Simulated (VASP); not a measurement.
# Li7Bi4O10 (a cell with a defect) in VASP: notebook, part 2 of 2

VASP 6.6.1. Earlier steps stand in the parts before.

### 3 Single point, LDA

File INCAR:

```
PREC     = Accurate       # precision mode
ENCUT    = 520            # plane-wave cutoff, eV
EDIFF    = 1E-7           # SCF threshold, eV
ISMEAR   = -1             # smearing method
SIGMA    = 0.05           # smearing width, eV
LREAL    = Auto         
LASPH    = True           # aspherical terms in the spheres
NELM     = 80             # most SCF steps
ALGO     = Normal         # electronic algorithm
ISIF     = 2              # what is computed and relaxed
LWAVE    = False          # write WAVECAR
LCHARG   = False          # write CHGCAR
NELECT   = 142.0        
NBANDS   = 86             # bands
```

File KPOINTS:

```
Automatic mesh
0
Gamma
  2 1 1
```

File POSCAR:

```
Li7Bi4O10
1.0
    5.5408080000      0.0000000000      0.0000000000
    2.3950820000      7.3086210000      0.0000000000
    2.6663980000     -0.7694030000      7.4825980000
Li Bi O
7 4 10
Direct
    0.2393798809      0.2252499410      0.5934035211
    0.1478136514      0.0026344464      0.3133002735
   -0.0112321201      0.5910883577      0.5907707457
   -0.1586087997      0.6694931006      1.1134234393
    0.9525047495      0.3485583550      0.3453078730
    0.8684892843      1.0003324707      0.6011815682
    0.6552431433      0.8261839911      0.4803278220
    0.3865543635      0.8548578251      0.8954109255
    0.3489850658      0.5919337832      0.2511293537
    0.5657872740      0.4270947800      0.7413200602
    0.7265814977      0.1123231172      0.0911448136
    0.7374576583      0.4559377648      0.9443377821
    0.3248335087      0.4321788645      0.4772941163
    0.4770137578      0.0331115449      0.6995030336
    0.0284680903      0.8217682956      0.4248658020
    0.9913300431      0.8429761120      0.9030286005
    0.0492777337      0.1112908788      0.1576324159
    0.9265242929      0.2267349200      0.5812553340
    0.5720128926      0.9163970199      0.2245877702
    0.6480506845      0.6785354244      0.6403123621
    0.0608946846      0.5158534783      0.1994761712
```

Potentials or basis: VASP PAW LDA potentials, release 64 (Li_sv, Bi_d, O).

Launch:

```sh
cat potpaw_LDA.64/Li_sv/POTCAR potpaw_LDA.64/Bi_d/POTCAR potpaw_LDA.64/O/POTCAR > POTCAR
mpirun -np 1 vasp_std > vasp.out
```

OUTCAR:

```text
PREC = Accurate
   ENCUT = 520
   EDIFF = 1E-7
   ISMEAR = -1
   LREAL = Auto
   LASPH = True
   NELM = 80
   ISIF = 2
   NELECT = 142.0

 ion  position               nearest neighbor table
   1  0.239  0.225  0.593-  18 1.76  13 1.94  14 2.03  10 3.21
   2  0.148  0.003  0.313-  17 1.64  15 1.82  19 2.10   6 2.31   5 2.52   9 2.99   8 3.22
   3  0.989  0.591  0.591-  20 1.70  13 1.81  15 2.22   7 2.54   9 2.78  10 2.91
   4  0.841  0.669  0.113-  21 1.73  19 2.00  16 2.23   9 2.83   9 3.24
   5  0.953  0.349  0.345-  21 1.83  18 2.07  17 2.19   2 2.52  10 3.11   9 3.21
[... 410 lines left out ...]
  Total        5.3093616      3.0069352      1.4025081     -0.0199917     -1.7854147     -0.0274484
  in kB       28.0732010     15.8991424      7.4157488     -0.1057059     -9.4403638     -0.1451329
  external PRESSURE =      17.1293640 kB  Pullay stress =       0.0000000 kB

 VOLUME and BASIS-vectors are now :
 -----------------------------------------------------------------------------
  energy-cutoff  :      520.00
  volume of cell :      303.01
      direct lattice vectors                 reciprocal lattice vectors
     5.540808000  0.000000000  0.000000000     0.180479093 -0.059144157 -0.070394639
     2.395082000  7.308621000  0.000000000     0.000000000  0.136824717  0.014069090
     2.666398000 -0.769403000  7.482598000     0.000000000  0.000000000  0.133643422

 POSITION                                       TOTAL-FORCE (eV/Angst)
 -----------------------------------------------------------------------------------
      3.44810      1.18970      4.44020         0.819219     -0.180717      0.152759
      1.66070     -0.22180      2.34430         1.215656     -0.989506      0.876663
      8.46951      3.86550      4.42050         1.252676      0.509119     -0.006598
      6.56791      4.80580      0.84870        -0.150713      0.713520     -0.913190
      7.03320      2.28180      2.58380         0.017145     -0.437846     -0.398159
      6.41592     -0.46012      4.49840        -0.262093      0.096529      0.855897
[... 13 lines left out ...]
      6.92320      4.46650      4.79120        -1.693340     -1.912689      1.579766
      2.10480      3.61670      1.49260         0.123876     -0.588043      0.189355
 -----------------------------------------------------------------------------------
    total drift:                               -0.010570      0.007073     -0.007160

  FREE ENERGIE OF THE ION-ELECTRON SYSTEM (eV)
  ---------------------------------------------------
  free  energy   TOTEN  =      -115.6895098538 eV

  energy  without entropy=     -115.6895098474  energy(sigma->0) =     -115.68950985
```

OSZICAR:

```text
N       E                     dE             d eps       ncg     rms          rms(c)
DAV:   1     0.189089367353E+04    0.18909E+04   -0.67636E+04   344   0.190E+03
DAV:   2     0.232755908902E+03   -0.16581E+04   -0.15817E+04   360   0.550E+02
DAV:   3    -0.100780876283E+03   -0.33354E+03   -0.31873E+03   398   0.239E+02
DAV:   4    -0.139867932503E+03   -0.39087E+02   -0.38549E+02   464   0.738E+01
DAV:   5    -0.145173886473E+03   -0.53060E+01   -0.52843E+01   640   0.243E+01    0.280E+01
DAV:   6    -0.116514258254E+03    0.28660E+02   -0.12281E+02   578   0.799E+01    0.106E+01
DAV:   7    -0.116576904977E+03   -0.62647E-01   -0.22559E+01   392   0.161E+01    0.670E+00
DAV:   8    -0.116033181198E+03    0.54372E+00   -0.22868E+00   552   0.716E+00    0.341E+00
DAV:   9    -0.115703200534E+03    0.32998E+00   -0.11009E+00   432   0.523E+00    0.118E+00
DAV:  10    -0.115691340625E+03    0.11860E-01   -0.20186E-01   504   0.230E+00    0.613E-01
DAV:  11    -0.115689750683E+03    0.15899E-02   -0.66965E-02   424   0.948E-01    0.317E-01
DAV:  12    -0.115689532171E+03    0.21851E-03   -0.10513E-02   528   0.426E-01    0.137E-01
DAV:  13    -0.115689510482E+03    0.21689E-04   -0.18709E-03   472   0.216E-01    0.673E-02
DAV:  14    -0.115689508232E+03    0.22500E-05   -0.52155E-04   504   0.112E-01    0.346E-02
DAV:  15    -0.115689508278E+03   -0.45922E-07   -0.14330E-04   456   0.503E-02    0.140E-02
DAV:  16    -0.115689509886E+03   -0.16086E-05   -0.27909E-05   504   0.215E-02    0.583E-03
DAV:  17    -0.115689509819E+03    0.67363E-07   -0.48449E-06   472   0.104E-02    0.258E-03
DAV:  18    -0.115689509854E+03   -0.35030E-07   -0.87258E-07   400   0.433E-03
   1 F= -.11568951E+03 E0= -.11568951E+03  d E =-.636096E-08
```

It took 2.9 min on 1 thread of Intel Xeon 8259CL, shared host; peak memory 0.3 GiB.

What came out:

| Quantity | Value |
| --- | --- |
| Free energy | -115.6895 eV |
| Largest force | 3.004 eV/Å |

Forces on the atoms (eV/Å):
```
Li   0.819 -0.181  0.153
Li   1.216 -0.990  0.877
Li   1.253  0.509 -0.007
Li  -0.151  0.714 -0.913
Li   0.017 -0.438 -0.398
Li  -0.262  0.097  0.856
Li   0.154  1.242 -1.151
Bi   0.022  1.271 -0.695
Bi   0.010  0.283  1.394
Bi   0.219 -0.801  0.431
Bi  -0.712 -0.903 -1.096
O   -0.942  0.257 -0.788
O    0.297 -0.441 -0.387
O   -0.055  0.354  0.225
O    0.183 -0.532 -0.139
O    0.812  0.944  0.131
O   -0.313  0.787 -0.706
O   -0.705  0.561 -0.656
O   -0.291 -0.231  1.101
O   -1.693 -1.913  1.580
O    0.124 -0.588  0.189
```

Caveat: the k points lie up to 0.86 Å⁻¹ apart, too coarse for converged energies, forces and pressures; the cell carries a net charge on a neutralising background, which shifts energy and pressure; the cell is charged against a uniform background, so pressure and absolute levels hang on convention; the cutoff is under 1.25 times the usual one of these potentials, so pressure, stress and relaxed cells hold a basis-set (Pulay) error; the atoms stand as in a frame of molecular dynamics; spin-orbit coupling is left out, which moves the levels of the heavy elements.

### 4 Single point, LDA

File INCAR:

```
SYSTEM = Li7Bi4O10
PREC = Accurate
ENCUT = 520
EDIFF = 1E-6
ISMEAR = -1
SIGMA = 0.05
LREAL = Auto
LASPH = .TRUE.
NELM = 60
ALGO = Normal
ISIF = 2
LWAVE = .FALSE.
LCHARG = .TRUE.
LELF = .TRUE.
LVHAR = .TRUE.
NELECT = 142.0
NBANDS = 86
```

File KPOINTS:

```
regular mesh
0
G
  2 1 1
  0 0 0
```

File POSCAR:

```
Li7Bi4O10
1.0
    5.5408080000      0.0000000000      0.0000000000
    2.3950820000      7.3086210000      0.0000000000
    2.6663980000     -0.7694030000      7.4825980000
Li Bi O
7 4 10
Direct
    0.3380313924      0.2235670391      0.4926764741
    0.1425451276      0.0332229280      0.3634165567
    0.0106696495      0.6997045387      0.7498999679
   -0.0630256896      0.7219092107      1.1119800903
    0.9638285229      0.3482646577      0.3123647696
    0.9746890790      1.0067883959      0.7082566777
    0.6560372156      0.7881661469      0.4912999469
    0.4481402991      0.8853303677      0.8676130937
    0.2895568931      0.6162468342      0.2825756509
    0.5334086828      0.3451631546      0.7088179801
    0.7096445658      0.1390234604      0.1064068924
    0.4768816048      0.3814766244      0.9623930084
    0.5668165778      0.3456261321      0.3074466916
    0.6368683715      0.0657870584      0.7100474995
    0.1687398884      0.7995356793      0.4929838540
    1.0838924175      0.8177307822      0.8908002274
    0.0951643037      0.1546751315      0.1325208170
    0.9848133177      0.2188541613      0.5681315500
    0.5924689737      0.9609238573      0.2922113416
    0.7508223926      0.6428352215      0.6710904421
   -0.0670382886      0.5844394765      0.3186192817
```

Launch:

```sh
cat potpaw_LDA.64/Li_sv/POTCAR potpaw_LDA.64/Bi_d/POTCAR potpaw_LDA.64/O/POTCAR > POTCAR
mpirun -np 1 vasp_std > vasp.out
```

Wall time 3.2 min (1 thread of Intel Xeon 8259CL, shared host); peak memory 0.31 GiB.

It converged, with:

```
Free energy   : -113.5872 eV
Largest force : 3.396 eV/Å
```

Forces on the atoms (eV/Å):
```
Li  -0.350 -0.415 -0.687
Li   0.208 -0.413 -0.074
Li  -0.569 -0.660 -1.970
Li  -0.702  0.370  0.318
Li  -0.757 -0.173  0.021
Li   0.317 -0.225 -0.933
Li   0.131 -0.297 -1.028
Bi   0.158 -1.624  1.508
Bi   1.963 -0.060 -1.637
Bi   2.397  1.895 -1.482
Bi   1.281 -0.711 -1.411
O    0.475  0.491  1.271
O   -0.928  1.174  2.307
O   -2.070 -1.524 -0.243
O    0.655  0.507  1.785
O    0.461  0.784  0.252
O   -0.638 -1.189  0.098
O    0.033  0.442 -0.010
O   -0.156  0.000  0.631
O   -1.126  1.342  2.010
O   -0.782  0.286 -0.727
```

Levels at points of the mesh, in eV from the Fermi level:
```tsv
k point	band 69	band 70	band 71	band 72	band 73	band 74
(0.00, 0.00, 0.00)	-1.15	-0.81	-0.79	1.03	1.99	2.23
(0.50, 0.00, 0.00)	-1.16	-0.84	-0.53	0.53	1.80	2.12
```

Caveat: the k points lie up to 0.86 Å⁻¹ apart, too coarse for converged energies, forces and pressures; the cell carries a net charge on a neutralising background, which shifts energy and pressure; the cell is charged against a uniform background, so pressure and absolute levels hang on convention; the cutoff is under 1.25 times the usual one of these potentials, so pressure, stress and relaxed cells hold a basis-set (Pulay) error; the atoms stand as in a frame of molecular dynamics; spin-orbit coupling is left out, which moves the levels of the heavy elements.

### 5 Single point, LDA

File INCAR:

```
SYSTEM = Li7Bi4O10
PREC     = Accurate       ! precision mode
ENCUT    = 520            ! plane-wave cutoff, eV
EDIFF    = 1E-6           ! SCF threshold, eV
ISMEAR   = -1             ! smearing method
SIGMA    = 0.05           ! smearing width, eV
LREAL    = Auto         
LASPH    = .True.         ! aspherical terms in the spheres
NELM     = 100            ! most SCF steps
ALGO     = Normal         ! electronic algorithm
ISIF     = 2              ! what is computed and relaxed
LWAVE    = .False.        ! write WAVECAR
LCHARG   = .False.        ! write CHGCAR
GGA      = CA             ! functional
NELECT   = 142.0        
NBANDS   = 86             ! bands
```

File KPOINTS:

```
regular mesh
0
Gamma
  2 1 1
  0 0 0
```

File POSCAR:

```
Li7Bi4O10
1.0
    5.5408080000      0.0000000000      0.0000000000
    2.3950820000      7.3086210000      0.0000000000
    2.6663980000     -0.7694030000      7.4825980000
Li Bi O
7 4 10
Direct
    0.3790850825      0.1475473980      0.4946276681
    0.0235066682     -0.0126776305      0.3709941387
   -0.0161567820      0.5684308874      0.5422982766
   -0.1682371471      0.7315737647      1.1859784529
    1.1428653053      0.2609907320      0.3198354368
    1.0480317953      0.9104505026      0.6743379773
    0.6412685227      0.7572406263      0.4769733721
    0.3701221213      0.8849224423      0.9413308052
    0.3351090746      0.6086324691      0.2253228090
    0.5942955349      0.3577257605      0.6825837764
    0.7276684968      0.1547004046      0.1076765049
    0.4640901174      0.4019557262      0.9975813214
    0.4536487352      0.3261075687      0.3271323677
    0.4131502142      0.0947258197      0.7021224446
    0.1201982800      0.7718383092      0.4778687830
    1.0295791975      0.8239998935      0.9526904960
    0.0546268145      0.1205302592      0.1976987137
    1.0043043936      0.2046157534      0.5935238002
    0.5648656527      0.9684847457      0.2742229370
    0.5990167420      0.6661037428      0.7113304764
   -0.0329590177      0.5282129401      0.2950445821
```

Launch:

```sh
cat potpaw_LDA.64/Li_sv/POTCAR potpaw_LDA.64/Bi_d/POTCAR potpaw_LDA.64/O/POTCAR > POTCAR
mpirun -np 1 vasp_std > vasp.out
```

Run time: 3.8 min. Hardware: 1 thread of Intel Xeon 8259CL, shared host; peak memory 0.3 GiB.

Results (log left out):

* Free energy: -113.9404 eV
* Largest force: 3.007 eV/Å

Forces on the atoms (eV/Å):
```
Li  -0.188 -0.311 -0.107
Li   0.352 -0.090  1.215
Li  -0.009  0.047  0.506
Li  -0.276  0.631 -1.389
Li  -0.135  0.976 -0.022
Li   0.318  0.330  0.654
Li  -0.240  0.443  0.657
Bi   0.837  1.243 -2.607
Bi  -0.608 -2.594  0.058
Bi  -0.577  0.010  2.076
Bi  -0.133 -1.518 -1.980
O   -0.018 -0.138 -1.880
O    0.034  2.261  1.848
O    1.639 -1.290  1.475
O   -0.367 -0.261  0.203
O    0.122  0.037 -0.051
O   -0.201 -0.545 -0.896
O   -1.390  0.224 -0.525
O    0.318 -0.917  1.002
O    0.054 -0.259 -1.095
O    0.470  1.723  0.858
```

Levels at points of the mesh, in eV from the Fermi level:
| k point | band 69 | band 70 | band 71 | band 72 | band 73 | band 74 |
| --- | --- | --- | --- | --- | --- | --- |
| (0.00, 0.00, 0.00) | -1.44 | -1.15 | -0.90 | 0.84 | 1.89 | 2.04 |
| (0.50, 0.00, 0.00) | -1.34 | -1.19 | -0.67 | 0.67 | 1.24 | 1.87 |

Caveat: the k points lie up to 0.86 Å⁻¹ apart, too coarse for converged energies, forces and pressures; the cell carries a net charge on a neutralising background, which shifts energy and pressure; the cell is charged against a uniform background, so pressure and absolute levels hang on convention; the cutoff is under 1.25 times the usual one of these potentials, so pressure, stress and relaxed cells hold a basis-set (Pulay) error; the atoms stand as in a frame of molecular dynamics; spin-orbit coupling is left out, which moves the levels of the heavy elements.
